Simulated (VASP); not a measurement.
# TiRh3 (Pm-3m) in VASP: notebook

TiRh3 is run at these levels: PBEsol; tasks: single point, relaxation of cell and atoms.

Program: VASP 6.6.1. These are calculated values, not measurements. Logs are shortened: lines on timing, memory, paths and dates and some standing lists are left out, and cuts for length are marked.

**1. The cell of the first run**

It takes space group Pm-3m (No. 221, cubic). Conventional cell: a = 3.827 Å, b = 3.827 Å, c = 3.827 Å, α = 90.00°, β = 90.00°, γ = 90.00°. Within 3.6 Å of Ti (site symmetry m-3m) lie 12 Rh at 2.71 Å. Within 3.6 Å of Rh (site symmetry 4/mmm) lie 4 Ti at 2.71 Å and 8 Rh at 2.71 Å.

**2. Single point, PBEsol (14.02 Å³/atom)**

INCAR reads:

```
PREC = Accurate ; ENCUT = 520
EDIFF = 1E-7 ; ISMEAR = -1
SIGMA = 0.15 ; LREAL = False
LASPH = True ; NELM = 60
ALGO = Fast ; ISIF = 2
LWAVE = False ; LCHARG = True
GGA = PS ; LELF = True
LVHAR = True ; NBANDS = 36
```

KPOINTS reads:

```
regular mesh
0
Gamma
  12 12 12
```

POSCAR reads:

```
TiRh3
1.0
    3.8274390650      0.0000000000      0.0000000000
    0.0000000000      3.8274390650      0.0000000000
    0.0000000000      0.0000000000      3.8274390650
Ti Rh
1 3
Direct
    0.0000000000      0.0000000000      0.0000000000
    0.0000000000      0.5000000000      0.5000000000
    0.5000000000      0.0000000000      0.5000000000
    0.5000000000      0.5000000000      0.0000000000
```

Potentials or basis: VASP PAW PBE potentials, release 64 (Ti_sv, Rh_pv).

Started as:

```
> cat potpaw_PBE.64/Ti_sv/POTCAR potpaw_PBE.64/Rh_pv/POTCAR > POTCAR
> mpirun -np 1 vasp_std > vasp.out
```

OUTCAR:

```text
PREC = Accurate
   ENCUT = 520
   EDIFF = 1E-7
   ISMEAR = -1
   LREAL = False
   LASPH = True
   NELM = 60
   ISIF = 2
   GGA = PS

 ion  position               nearest neighbor table
   1  0.000  0.000  0.000-   2 2.71   3 2.71   4 2.71   2 2.71   3 2.71   2 2.71   4 2.71   2 2.71
                             3 2.71   4 2.71   3 2.71   4 2.71
   2  0.000  0.500  0.500-   1 2.71   3 2.71   4 2.71   1 2.71   4 2.71   1 2.71   3 2.71   1 2.71
                             3 2.71   4 2.71   4 2.71   3 2.71
   3  0.500  0.000  0.500-   1 2.71   2 2.71   4 2.71   1 2.71   4 2.71   2 2.71   4 2.71   4 2.71
                             1 2.71   2 2.71   1 2.71   2 2.71
   4  0.500  0.500  0.000-   1 2.71   2 2.71   3 2.71   2 2.71   3 2.71   1 2.71   3 2.71   3 2.71
                             1 2.71   2 2.71   2 2.71   1 2.71

  LATTYP: Found a simple cubic cell.
 ALAT       =     3.8274390650

  Lattice vectors:

 A1 = (   3.8274390650,   0.0000000000,   0.0000000000)
 A2 = (   0.0000000000,   3.8274390650,   0.0000000000)
 A3 = (   0.0000000000,   0.0000000000,   3.8274390650)

Analysis of symmetry for initial positions (statically):
=====================================================================
 Subroutine PRICEL returns:
 Original cell was already a primitive cell.

 Routine SETGRP: Setting up the symmetry group for a
 simple cubic supercell.

 Subroutine GETGRP returns: Found 48 space group operations
 (whereof 48 operations were pure point group operations)
 out of a pool of 48 trial point group operations.

The static configuration has the point symmetry O_h .

Analysis of symmetry for dynamics (positions and initial velocities):
=====================================================================
 Subroutine PRICEL returns:
 Original cell was already a primitive cell.

 Routine SETGRP: Setting up the symmetry group for a
 simple cubic supercell.

 Subroutine GETGRP returns: Found 48 space group operations
 (whereof 48 operations were pure point group operations)
 out of a pool of 48 trial point group operations.

The dynamic configuration has the point symmetry O_h .

 Subroutine INISYM returns: Found 48 space group operations
 (whereof 48 operations are pure point group operations),
 and found     1 'primitive' translations

----------------------------------------------------------------------------------------

                                     Primitive cell

  volume of cell :      56.0693

  direct lattice vectors                    reciprocal lattice vectors
     3.827439065  0.000000000  0.000000000     0.261271305  0.000000000  0.000000000
     0.000000000  3.827439065  0.000000000     0.000000000  0.261271305  0.000000000
     0.000000000  0.000000000  3.827439065     0.000000000  0.000000000  0.261271305

  length of vectors
     3.827439065  3.827439065  3.827439065     0.261271305  0.261271305  0.261271305

  position of ions in fractional coordinates (direct lattice)
     0.000000000  0.000000000  0.000000000
     0.000000000  0.500000000  0.500000000
     0.500000000  0.000000000  0.500000000
     0.500000000  0.500000000  0.000000000

  ion indices of the primitive-cell ions
   primitive index   ion index
                 1           1
                 2           2
                 3           3
                 4           4

----------------------------------------------------------------------------------------

 KPOINTS: regular mesh

Automatic generation of k-mesh.
 Grid dimensions read from file:
 generate k-points for:   12   12   12

 Generating k-lattice:

  Cartesian coordinates                     Fractional coordinates (reciprocal lattice)
     0.021772609  0.000000000  0.000000000     0.083333333  0.000000000  0.000000000
     0.000000000  0.021772609  0.000000000     0.000000000  0.083333333  0.000000000
     0.000000000  0.000000000  0.021772609     0.000000000  0.000000000  0.083333333

  Length of vectors
     0.021772609  0.021772609  0.021772609

  Shift w.r.t. Gamma in fractional coordinates (k-lattice)
     0.000000000  0.000000000  0.000000000

 Subroutine IBZKPT returns following result:
 ===========================================

 Found     84 irreducible k-points:

 Following reciprocal coordinates:
            Coordinates               Weight
  0.000000  0.000000  0.000000      1.000000
  0.083333  0.000000  0.000000      6.000000
  0.166667  0.000000  0.000000      6.000000
  0.250000  0.000000  0.000000      6.000000
  0.333333  0.000000  0.000000      6.000000
  0.416667  0.000000  0.000000      6.000000
[... 16 lines left out ...]
  0.333333  0.333333  0.000000     12.000000
  0.416667  0.333333  0.000000     24.000000
 [... further k-points ...]
   k-points           NKPTS =     84   k-points in BZ     NKDIM =     84   number of bands    NBANDS=     36
   number of dos      NEDOS =    301   number of ions     NIONS =      4
   total plane-waves  NPLWV =  21952
   dimension x,y,z NGX =    28 NGY =   28 NGZ =   28
   dimension x,y,z NGXF=    56 NGYF=   56 NGZF=   56
   ions per type =               1   3
   NGX,Y,Z   is equivalent  to a cutoff of  12.16, 12.16, 12.16 a.u.
   NGXF,Y,Z  is equivalent  to a cutoff of  24.32, 24.32, 24.32 a.u.
 SYSTEM =  unknown system
   PREC   = accura    normal or accurate (medium, high low for compatibility)
   ISTART =      0    job   : 0-new  1-cont  2-samecut
   ICHARG =      2    charge: 1-file 2-atom 10-const
   ISPIN  =      1    spin polarized calculation?
   LNONCOLLINEAR =      F non collinear calculations
   LSORBIT =      F    spin-orbit coupling
   LASPH  =      T    aspherical Exc in radial PAW
   ENCUT  =  520.0 eV  38.22 Ry    6.18 a.u.   7.12  7.12  7.12*2*pi/ulx,y,z
   NELM   =     60;   NELMIN=  2; NELMDL= -5     # of ELM steps
   EDIFF  = 0.1E-06   stopping-criterion for ELM
   LREAL  =      F    real-space projection
   EDIFFG = 0.1E-05   stopping-criterion for IOM
   NSW    =      0    number of steps for IOM
   IBRION =     -1    ionic relax: 0-MD 1-quasi-New 2-CG
   NFREE  =      0    steps in history (QN), initial steepest desc. (CG)
   ISIF   =      2    stress and relaxation
   ISYM   =      2    0-nonsym 1-usesym 2-fastsym
   POTIM  = 0.5000    time-step for ionic-motion
   TEBEG  =    0.0;   TEEND  =   0.0 temperature during run
   PSTRESS=    0.0 pullay stress
   NELECT =      57.0000    total number of electrons
   NUPDOWN=      -1.0000    fix difference up-down
   EMIN   =  10.00;   EMAX   =-10.00  energy-range for DOS
   EFERMI =   0.00;   METHOD = LEGACY
   ISMEAR =    -1;   SIGMA  =   0.15  broadening in eV -4-tet -1-fermi 0-gaus
   EFERMI_NEDOS =   21; number of points for ismear=-14 and -15
   IALGO  =     68    algorithm
   IMIX   =      4    mixing-type and parameters
     AMIX     =   0.40;   BMIX     =  1.00
     AMIX_MAG =   1.60;   BMIX_MAG =  1.00
  volume/ion in A,a.u.               =      14.02        94.59
  Fermi-wavevector in a.u.,A,eV,Ry     =   1.646107  3.110692 36.867292  2.709670
  Thomas-Fermi vector in A             =   2.735791
   LORBIT       =      0    0 simple, 1 ext, 2 COOP (PROOUT), +10 PAW based schemes
   GGA     = PS    functional components
   LHFCALC =     F    Hartree Fock is set to
   AEXX    =    0.0000 exact exchange contribution
   IVDW    =     0    specifies the selected vdW correction
   LEPSILON=     F    determine dielectric tensor
   LRPA    =     F    only Hartree local field effects (RPA)
 non-spin polarized calculation
 RMM-DIIS sequential band-by-band and
  energy-cutoff  :      520.00
  volume of cell :       56.07
 maximum number of plane-waves:      1532
   NGX = 15   NGY = 15   NGZ = 15

 number of electron      57.0000047 magnetization

 Free energy of the ion-electron system (eV)
  ---------------------------------------------------
  ext. energy  EPLUGINS =         0.00000000
  ---------------------------------------------------
  free energy    TOTEN  =       -35.41966211 eV

  energy without entropy =      -35.15706341  energy(sigma->0) =      -35.28836276

 E-fermi :  11.0553     XC(G=0): -13.7451

 val. band max:       11.0515620251   @ k =   0.3333   0.0833   0.0000
 cond. band min:      11.0597070476   @ k =   0.3333   0.3333   0.0833
 fundamental gap:      0.0081450225
 Fermi energy:        11.0552875484

 k-point     1 :       0.0000    0.0000    0.0000
  band No.  band energies     occupation
      1     -45.7174      2.00000
      2     -35.4547      2.00000
      3     -35.4547      2.00000
      4     -35.4547      2.00000
      5     -35.1683      2.00000
      6     -35.1683      2.00000
[... 28 lines left out ...]
     35      14.5706      0.00000
     36      14.5707      0.00000

 k-point     2 :       0.0833    0.0000    0.0000
  band No.  band energies     occupation
      1     -45.7174      2.00000
      2     -35.4501      2.00000
      3     -35.4501      2.00000
      4     -35.4472      2.00000
      5     -35.1696      2.00000
      6     -35.1696      2.00000
[... 28 lines left out ...]
     35      14.3162      0.00000
     36      15.3227      0.00000

 k-point     3 :       0.1667    0.0000    0.0000
  band No.  band energies     occupation
      1     -45.7176      2.00000
      2     -35.4369      2.00000
      3     -35.4369      2.00000
      4     -35.4249      2.00000
      5     -35.1739      2.00000
      6     -35.1739      2.00000
[... 28 lines left out ...]
     35      14.3083      0.00000
     36      16.3621      0.00000
[... 742 lines left out ...]
 k-point    23 :       0.3333    0.3333    0.0000
  band No.  band energies     occupation
      1     -45.7178      2.00000
      2     -35.4202      2.00000
      3     -35.3282      2.00000
      4     -35.3237      2.00000
      5     -35.2550      2.00000
      6     -35.1974      2.00000
[... 28 lines left out ...]
     35      14.5986      0.00000
     36      15.6870      0.00000

 k-point    24 :       0.4167    0.3333    0.0000
  band No.  band energies     occupation
      1     -45.7177      2.00000
      2     -35.4096      2.00000
      3     -35.3608      2.00000
      4     -35.2971      2.00000
      5     -35.2341      2.00000
      6     -35.2032      2.00000
[... 28 lines left out ...]
     35      14.1845      0.00000
     36      16.0589      0.00000

 [... further k-points ...]
[... 5 lines left out ...]
  --------------------------------------------------------------------------------------
  -------------------------------------------------------------------------------------
  Total       -1.7032909     -1.7032909     -1.7032909     -0.0000000      0.0000000     -0.0000000
  in kB      -48.6714809    -48.6714809    -48.6714809     -0.0000000      0.0000000     -0.0000000
  external PRESSURE =     -48.6714809 kB  Pullay stress =       0.0000000 kB

 VOLUME and BASIS-vectors are now :
 -----------------------------------------------------------------------------
  energy-cutoff  :      520.00
  volume of cell :       56.07
      direct lattice vectors                 reciprocal lattice vectors
     3.827439065  0.000000000  0.000000000     0.261271305  0.000000000  0.000000000
     0.000000000  3.827439065  0.000000000     0.000000000  0.261271305  0.000000000
     0.000000000  0.000000000  3.827439065     0.000000000  0.000000000  0.261271305

 POSITION                                       TOTAL-FORCE (eV/Angst)
 -----------------------------------------------------------------------------------
      0.00000      0.00000      0.00000         0.000000      0.000000      0.000000
      0.00000      1.91372      1.91372         0.000000      0.000000      0.000000
      1.91372      0.00000      1.91372         0.000000      0.000000      0.000000
      1.91372      1.91372      0.00000         0.000000      0.000000      0.000000
 -----------------------------------------------------------------------------------
    total drift:                                0.000000      0.000000      0.000000

  FREE ENERGIE OF THE ION-ELECTRON SYSTEM (eV)
  ---------------------------------------------------
  free  energy   TOTEN  =       -35.4196621077 eV

  energy  without entropy=      -35.1570634063  energy(sigma->0) =      -35.28836276
```

Run time: 2.4 min. Hardware: 1 thread of Intel Xeon 6975P-C (Granite Rapids), shared host; peak memory 0.25 GiB.

What came out:

* Free energy: -35.4197 eV
* Pressure: -4.9 GPa
* Band gap on the k mesh: zero (an odd number of electrons rules out a gap without spin polarisation)

Levels at points of the mesh, in eV from the Fermi level:
```
           k point  band 25  band 26  band 27  band 28  band 29  band 30  band 31  band 32  band 33  band 34
(0.00, 0.00, 0.00)    -0.25     0.78     1.25     1.25     1.25     2.61     2.61     3.26     3.26     3.52
(0.50, 0.00, 0.00)    -1.28    -1.14    -1.14    -0.95     0.05     1.02     1.02     1.26     1.67     1.95
(0.50, 0.50, 0.00)    -1.64    -1.55    -1.55    -1.19    -0.79    -0.78     1.41     1.41     1.54     3.28
(0.50, 0.50, 0.50)    -1.59     0.83     0.83     0.83     0.92     1.00     1.00     1.00     2.48     2.48
```

Caveat: the cell stands under tension; the PAW data sets were made with another functional, which shifts forces and pressure a little.

(Continued in part 2 of 2.)
